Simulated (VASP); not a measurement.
# LaIn2Rh (Cmcm) in VASP: single point with r2SCAN

Aim: the single point of LaIn2Rh with r2SCAN.

Everything below comes from runs of VASP 6.6.1. Logs are shortened: lines on timing, memory, paths and dates and some standing lists are left out, and cuts for length are marked.

### Step 1. The cell of the first run

The structure is orthorhombic, space group Cmcm (No. 63). The conventional cell has a = 4.511 Å, b = 10.036 Å, c = 7.882 Å, α = 90.00°, β = 90.00°, γ = 90.00°. Within 3.5 Å of La (site symmetry m2m) lie 3 Rh at 2.65 to 3.27 Å and 10 In at 3.30 to 3.48 Å. In (site symmetry m) has 3 Rh at 2.80 to 2.81 Å and 4 In at 3.09 to 3.16 Å and 5 La at 3.30 to 3.48 Å within 3.7 Å. Rh (site symmetry m2m) has 3 La at 2.65 to 3.27 Å and 6 In at 2.80 to 2.81 Å within 3.5 Å.

### Step 2. Single point, r2SCAN

File POSCAR:

```
LaIn2Rh
1.0
    2.2557176100     -5.0180487500      0.0000000000
    2.2557176100      5.0180487500      0.0000000000
    0.0000000000      0.0000000000      7.8816612700
La In Rh
2 4 2
Direct
    0.9375689728      0.0624310272      0.2500000000
    0.0624310272      0.9375689728      0.7500000000
    0.6487480571      0.3512519429      0.0493429473
    0.3512519429      0.6487480571      0.5493429473
    0.3512519429      0.6487480571      0.9506570527
    0.6487480571      0.3512519429      0.4506570527
    0.2015439448      0.7984560552      0.2500000000
    0.7984560552      0.2015439448      0.7500000000
```

File INCAR.step1:

```
PREC = Accurate
ENCUT = 520
ISMEAR = -1
SIGMA = 0.1
LREAL = False
LASPH = True
NELM = 60
NBANDS = 62
GGA = PE
ALGO = Normal
EDIFF = 1E-4
LWAVE = True
LCHARG = False
KPAR = 4
```

File INCAR.step2:

```
PREC = Accurate
ENCUT = 520
EDIFF = 1E-6
ISMEAR = -1
SIGMA = 0.1
LREAL = False
LASPH = True
NELM = 60
ALGO = Normal
ISIF = 2
LWAVE = False
LCHARG = False
METAGGA = R2SCAN
LMIXTAU = True
NBANDS = 62
ISTART = 1
KPAR = 4
```

File KPOINTS:

```
Automatic mesh
0
Gamma
  8 8 5
```

Potentials or basis: VASP PAW PBE potentials, release 64 (La, In_d, Rh_pv).

Run with:

```
cat potpaw_PBE.64/La/POTCAR potpaw_PBE.64/In_d/POTCAR potpaw_PBE.64/Rh_pv/POTCAR > POTCAR
cp INCAR.step1 INCAR
mpirun -np 4 vasp_std > vasp.out
cp INCAR.step2 INCAR
mpirun -np 4 vasp_std > vasp.out
```

OUTCAR:

```text
PREC = Accurate
   ENCUT = 520
   EDIFF = 1E-6
   ISMEAR = -1
   LREAL = False
   LASPH = True
   NELM = 60
   ISIF = 2
   METAGGA = R2SCAN
   ISTART = 1

 ion  position               nearest neighbor table
   1  0.938  0.062  0.250-   7 2.65   7 3.27   7 3.27   3 3.30   6 3.30   5 3.38   4 3.38   5 3.38
                             4 3.38   6 3.48   3 3.48   6 3.48   3 3.48
   2  0.062  0.938  0.750-   8 2.65   8 3.27   8 3.27   4 3.30   5 3.30   6 3.38   3 3.38   6 3.38
                             3 3.38   4 3.48   5 3.48   4 3.48   5 3.48
   3  0.649  0.351  0.049-   8 2.80   7 2.81   7 2.81   5 3.09   5 3.13   5 3.13   6 3.16   1 3.30
                             2 3.38   2 3.38   1 3.48   1 3.48
   4  0.351  0.649  0.549-   7 2.80   8 2.81   8 2.81   6 3.09   6 3.13   6 3.13   5 3.16   2 3.30
                             1 3.38   1 3.38   2 3.48   2 3.48
   5  0.351  0.649  0.951-   7 2.80   8 2.81   8 2.81   3 3.09   3 3.13   3 3.13   4 3.16   2 3.30
                             1 3.38   1 3.38   2 3.48   2 3.48
   6  0.649  0.351  0.451-   8 2.80   7 2.81   7 2.81   4 3.09   4 3.13   4 3.13   3 3.16   1 3.30
                             2 3.38   2 3.38   1 3.48   1 3.48
   7  0.202  0.798  0.250-   1 2.65   4 2.80   5 2.80   6 2.81   3 2.81   3 2.81   6 2.81   1 3.27
                             1 3.27
   8  0.798  0.202  0.750-   2 2.65   3 2.80   6 2.80   5 2.81   4 2.81   4 2.81   5 2.81   2 3.27
                             2 3.27

  LATTYP: Found a base centered orthorhombic cell.
 ALAT       =     4.5114352200
 B/A-ratio  =     2.2245908476
 C/A-ratio  =     1.7470407721

  Lattice vectors:

 A1 = (   2.2557176100,  -5.0180487500,   0.0000000000)
 A2 = (   2.2557176100,   5.0180487500,   0.0000000000)
 A3 = (   0.0000000000,   0.0000000000,   7.8816612700)

Analysis of symmetry for initial positions (statically):
=====================================================================
 Subroutine PRICEL returns:
 Original cell was already a primitive cell.

 Routine SETGRP: Setting up the symmetry group for a
 base centered orthorhombic supercell.

 Subroutine GETGRP returns: Found  8 space group operations
 (whereof  4 operations were pure point group operations)
 out of a pool of  8 trial point group operations.

The static configuration has the point symmetry C_2h.
 The point group associated with its full space group is D_2h.

Analysis of symmetry for dynamics (positions and initial velocities):
=====================================================================
 Subroutine PRICEL returns:
 Original cell was already a primitive cell.

 Routine SETGRP: Setting up the symmetry group for a
 base centered orthorhombic supercell.

 Subroutine GETGRP returns: Found  8 space group operations
 (whereof  4 operations were pure point group operations)
 out of a pool of  8 trial point group operations.

The dynamic configuration has the point symmetry C_2h.
 The point group associated with its full space group is D_2h.

 Subroutine INISYM returns: Found  8 space group operations
 (whereof  4 operations are pure point group operations),
 and found     1 'primitive' translations

----------------------------------------------------------------------------------------

                                     Primitive cell

  volume of cell :     178.4298

  direct lattice vectors                    reciprocal lattice vectors
     2.255717610 -5.018048750  0.000000000     0.221658951 -0.099640323  0.000000000
     2.255717610  5.018048750  0.000000000     0.221658951  0.099640323  0.000000000
     0.000000000  0.000000000  7.881661270     0.000000000  0.000000000  0.126876805

  length of vectors
     5.501733835  5.501733835  7.881661270     0.243024453  0.243024453  0.126876805

  position of ions in fractional coordinates (direct lattice)
     0.937568973  0.062431027  0.250000000
     0.062431027  0.937568973  0.750000000
     0.648748057  0.351251943  0.049342947
     0.351251943  0.648748057  0.549342947
     0.351251943  0.648748057  0.950657053
     0.648748057  0.351251943  0.450657053
     0.201543945  0.798456055  0.250000000
     0.798456055  0.201543945  0.750000000

  ion indices of the primitive-cell ions
   primitive index   ion index
                 1           1
                 2           2
                 3           3
                 4           4
                 5           5
                 6           6
                 7           7
                 8           8

----------------------------------------------------------------------------------------

 KPOINTS: Automatic mesh

Automatic generation of k-mesh.
 Grid dimensions read from file:
 generate k-points for:    8    8    5

 Generating k-lattice:

  Cartesian coordinates                     Fractional coordinates (reciprocal lattice)
     0.027707369 -0.012455040  0.000000000     0.125000000  0.000000000  0.000000000
     0.027707369  0.012455040  0.000000000     0.000000000  0.125000000  0.000000000
     0.000000000  0.000000000  0.025375361     0.000000000  0.000000000  0.200000000

  Length of vectors
     0.030378057  0.030378057  0.025375361

  Shift w.r.t. Gamma in fractional coordinates (k-lattice)
     0.000000000  0.000000000  0.000000000

 Subroutine IBZKPT returns following result:
 ===========================================

 Found     63 irreducible k-points:

 Following reciprocal coordinates:
            Coordinates               Weight
  0.000000  0.000000  0.000000      1.000000
  0.125000  0.000000  0.000000      4.000000
  0.250000  0.000000  0.000000      4.000000
  0.375000  0.000000  0.000000      4.000000
  0.500000  0.000000  0.000000      2.000000
  0.125000  0.125000  0.000000      2.000000
[... 16 lines left out ...]
  0.125000  0.000000  0.200000      8.000000
  0.250000  0.000000  0.200000      8.000000
 [... further k-points ...]
   k-points           NKPTS =     63   k-points in BZ     NKDIM =     63   number of bands    NBANDS=     62
   number of dos      NEDOS =    301   number of ions     NIONS =      8
   total plane-waves  NPLWV = 105840
   dimension x,y,z NGX =    42 NGY =   42 NGZ =   60
   dimension x,y,z NGXF=    84 NGYF=   84 NGZF=  120
   ions per type =               2   4   2
   NGX,Y,Z   is equivalent  to a cutoff of  12.69, 12.69, 12.66 a.u.
   NGXF,Y,Z  is equivalent  to a cutoff of  25.38, 25.38, 25.31 a.u.
 SYSTEM =  unknown system
   PREC   = accura    normal or accurate (medium, high low for compatibility)
   ISTART =      1    job   : 0-new  1-cont  2-samecut
   ICHARG =      0    charge: 1-file 2-atom 10-const
   ISPIN  =      1    spin polarized calculation?
   LNONCOLLINEAR =      F non collinear calculations
   LSORBIT =      F    spin-orbit coupling
   LASPH  =      T    aspherical Exc in radial PAW
   ENCUT  =  520.0 eV  38.22 Ry    6.18 a.u.  10.23 10.23 14.65*2*pi/ulx,y,z
   NELM   =     60;   NELMIN=  2; NELMDL=  0     # of ELM steps
   EDIFF  = 0.1E-05   stopping-criterion for ELM
   LREAL  =      F    real-space projection
   EDIFFG = 0.1E-04   stopping-criterion for IOM
   NSW    =      0    number of steps for IOM
   IBRION =     -1    ionic relax: 0-MD 1-quasi-New 2-CG
   NFREE  =      0    steps in history (QN), initial steepest desc. (CG)
   ISIF   =      2    stress and relaxation
   ISYM   =      2    0-nonsym 1-usesym 2-fastsym
   POTIM  = 0.5000    time-step for ionic-motion
   TEBEG  =    0.0;   TEEND  =   0.0 temperature during run
   PSTRESS=    0.0 pullay stress
   NELECT =     104.0000    total number of electrons
   NUPDOWN=      -1.0000    fix difference up-down
   EMIN   =  10.00;   EMAX   =-10.00  energy-range for DOS
   EFERMI =   0.00;   METHOD = LEGACY
   ISMEAR =    -1;   SIGMA  =   0.10  broadening in eV -4-tet -1-fermi 0-gaus
   EFERMI_NEDOS =   21; number of points for ismear=-14 and -15
   IALGO  =     38    algorithm
   IMIX   =      4    mixing-type and parameters
     AMIX     =   0.40;   BMIX     =  1.00
     AMIX_MAG =   1.60;   BMIX_MAG =  1.00
  volume/ion in A,a.u.               =      22.30       150.51
  Fermi-wavevector in a.u.,A,eV,Ry     =   1.367509  2.584217 25.443990  1.870081
  Thomas-Fermi vector in A             =   2.493555
   LORBIT       =      0    0 simple, 1 ext, 2 COOP (PROOUT), +10 PAW based schemes
   METAGGA = R2SCAN    functional components
   LHFCALC =     F    Hartree Fock is set to
   AEXX    =    0.0000 exact exchange contribution
   IVDW    =     0    specifies the selected vdW correction
   LEPSILON=     F    determine dielectric tensor
   LRPA    =     F    only Hartree local field effects (RPA)
 non-spin polarized calculation
  energy-cutoff  :      520.00
  volume of cell :      178.43
 maximum number of plane-waves:      4838
 NGX is ok and might be reduce to    42
   NGX = 21   NGY = 21   NGZ = 29

 number of electron     104.0000010 magnetization

 Free energy of the ion-electron system (eV)
  ---------------------------------------------------
  ext. energy  EPLUGINS =         0.00000000
  ---------------------------------------------------
  free energy    TOTEN  =      -204.20630496 eV

  energy without entropy =     -204.10009148  energy(sigma->0) =     -204.15319822

 E-fermi :   9.9182     XC(G=0): -12.0680

 val. band max:        9.9157302657   @ k =   0.3750   0.1250   0.0000
 cond. band min:       9.9212031747   @ k =   0.5000   0.3750   0.0000
 fundamental gap:      0.0054729089
 Fermi energy:         9.9182328458

 k-point     1 :       0.0000    0.0000    0.0000
  band No.  band energies     occupation
      1     -37.6725      2.00000
      2     -37.6723      2.00000
      3     -37.5812      2.00000
      4     -37.5804      2.00000
      5     -37.5311      2.00000
      6     -37.5310      2.00000
[... 54 lines left out ...]
     61      12.1945      0.00000
     62      12.2773      0.00000

 k-point     2 :       0.1250    0.0000    0.0000
  band No.  band energies     occupation
      1     -37.6725      2.00000
      2     -37.6724      2.00000
      3     -37.5811      2.00000
      4     -37.5804      2.00000
      5     -37.5312      2.00000
      6     -37.5312      2.00000
[... 1419 lines left out ...]
     61      12.2345      0.00000
     62      12.3444      0.00000

 k-point    24 :       0.2500    0.0000    0.2000
  band No.  band energies     occupation
      1     -37.6725      2.00000
      2     -37.6725      2.00000
      3     -37.5809      2.00000
      4     -37.5805      2.00000
      5     -37.5315      2.00000
      6     -37.5315      2.00000
[... 54 lines left out ...]
     61      12.3594      0.00000
     62      12.4030      0.00000

 [... further k-points ...]
[... 5 lines left out ...]
  --------------------------------------------------------------------------------------
  -------------------------------------------------------------------------------------
  Total        4.5318408      4.1510573      4.2260610      0.0000000      0.0000000      0.0000000
  in kB       40.6928263     37.2736518     37.9471333      0.0000000      0.0000000      0.0000000
  external PRESSURE =      38.6378705 kB  Pullay stress =       0.0000000 kB

 VOLUME and BASIS-vectors are now :
 -----------------------------------------------------------------------------
  energy-cutoff  :      520.00
  volume of cell :      178.43
      direct lattice vectors                 reciprocal lattice vectors
     2.255717610 -5.018048750  0.000000000     0.221658951 -0.099640323  0.000000000
     2.255717610  5.018048750  0.000000000     0.221658951  0.099640323  0.000000000
     0.000000000  0.000000000  7.881661270     0.000000000  0.000000000  0.126876805

 POSITION                                       TOTAL-FORCE (eV/Angst)
 -----------------------------------------------------------------------------------
      2.25572     -4.39148      1.97042         0.000000      0.038813      0.000000
      2.25572      4.39148      5.91125         0.000000     -0.038813      0.000000
      2.25572     -1.49285      0.38890         0.000000      0.017068     -0.004240
      2.25572      1.49285      4.32974         0.000000     -0.017068     -0.004240
      2.25572      1.49285      7.49276         0.000000     -0.017068      0.004240
      2.25572     -1.49285      3.55193         0.000000      0.017068      0.004240
      2.25572      2.99533      1.97042         0.000000     -0.043671      0.000000
      2.25572     -2.99533      5.91125         0.000000      0.043671      0.000000
 -----------------------------------------------------------------------------------
    total drift:                                0.000000     -0.000000      0.000000

  FREE ENERGIE OF THE ION-ELECTRON SYSTEM (eV)
  ---------------------------------------------------
  free  energy   TOTEN  =      -204.2063049565 eV

  energy  without entropy=     -204.1000914831  energy(sigma->0) =     -204.15319822
```

Wall time 18 min (4 MPI ranks of Intel Xeon Platinum 8488C (Sapphire Rapids), shared host); peak memory 0.79 GiB.

What came out:

```
Free energy            : -204.2063 eV
Pressure               : 3.9 GPa
Largest force          : 0.044 eV/Å
Band gap on the k mesh : zero (bands 52 and 53 overlap by 1.07 eV)
```

Forces in eV/Å, atoms in the order of the input:
```
La   0.000  0.039  0.000
La   0.000 -0.039  0.000
In   0.000  0.017 -0.004
In   0.000 -0.017 -0.004
In   0.000 -0.017  0.004
In   0.000  0.017  0.004
Rh   0.000 -0.044  0.000
Rh   0.000  0.044  0.000
```

Levels at points of the mesh, in eV from the Fermi level:
| k point | band 48 | band 49 | band 50 | band 51 | band 52 | band 53 | band 54 | band 55 | band 56 | band 57 |
| --- | --- | --- | --- | --- | --- | --- | --- | --- | --- | --- |
| (0.00, 0.00, 0.00) | -2.19 | -1.36 | -1.07 | -0.79 | 0.41 | 0.46 | 0.47 | 0.48 | 1.25 | 1.32 |
| (0.50, 0.00, 0.00) | -2.04 | -1.93 | -1.65 | -1.34 | -0.68 | -0.49 | 0.95 | 1.47 | 1.59 | 1.65 |
| (0.50, 0.50, 0.00) | -2.06 | -1.49 | -1.11 | -0.71 | 0.53 | 0.59 | 0.75 | 2.06 | 2.15 | 2.25 |

Caveat: the cell stands under pressure; the PAW data sets were made with another functional, which shifts forces and pressure a little; spin-orbit coupling is left out, which moves the levels of the heavy elements.
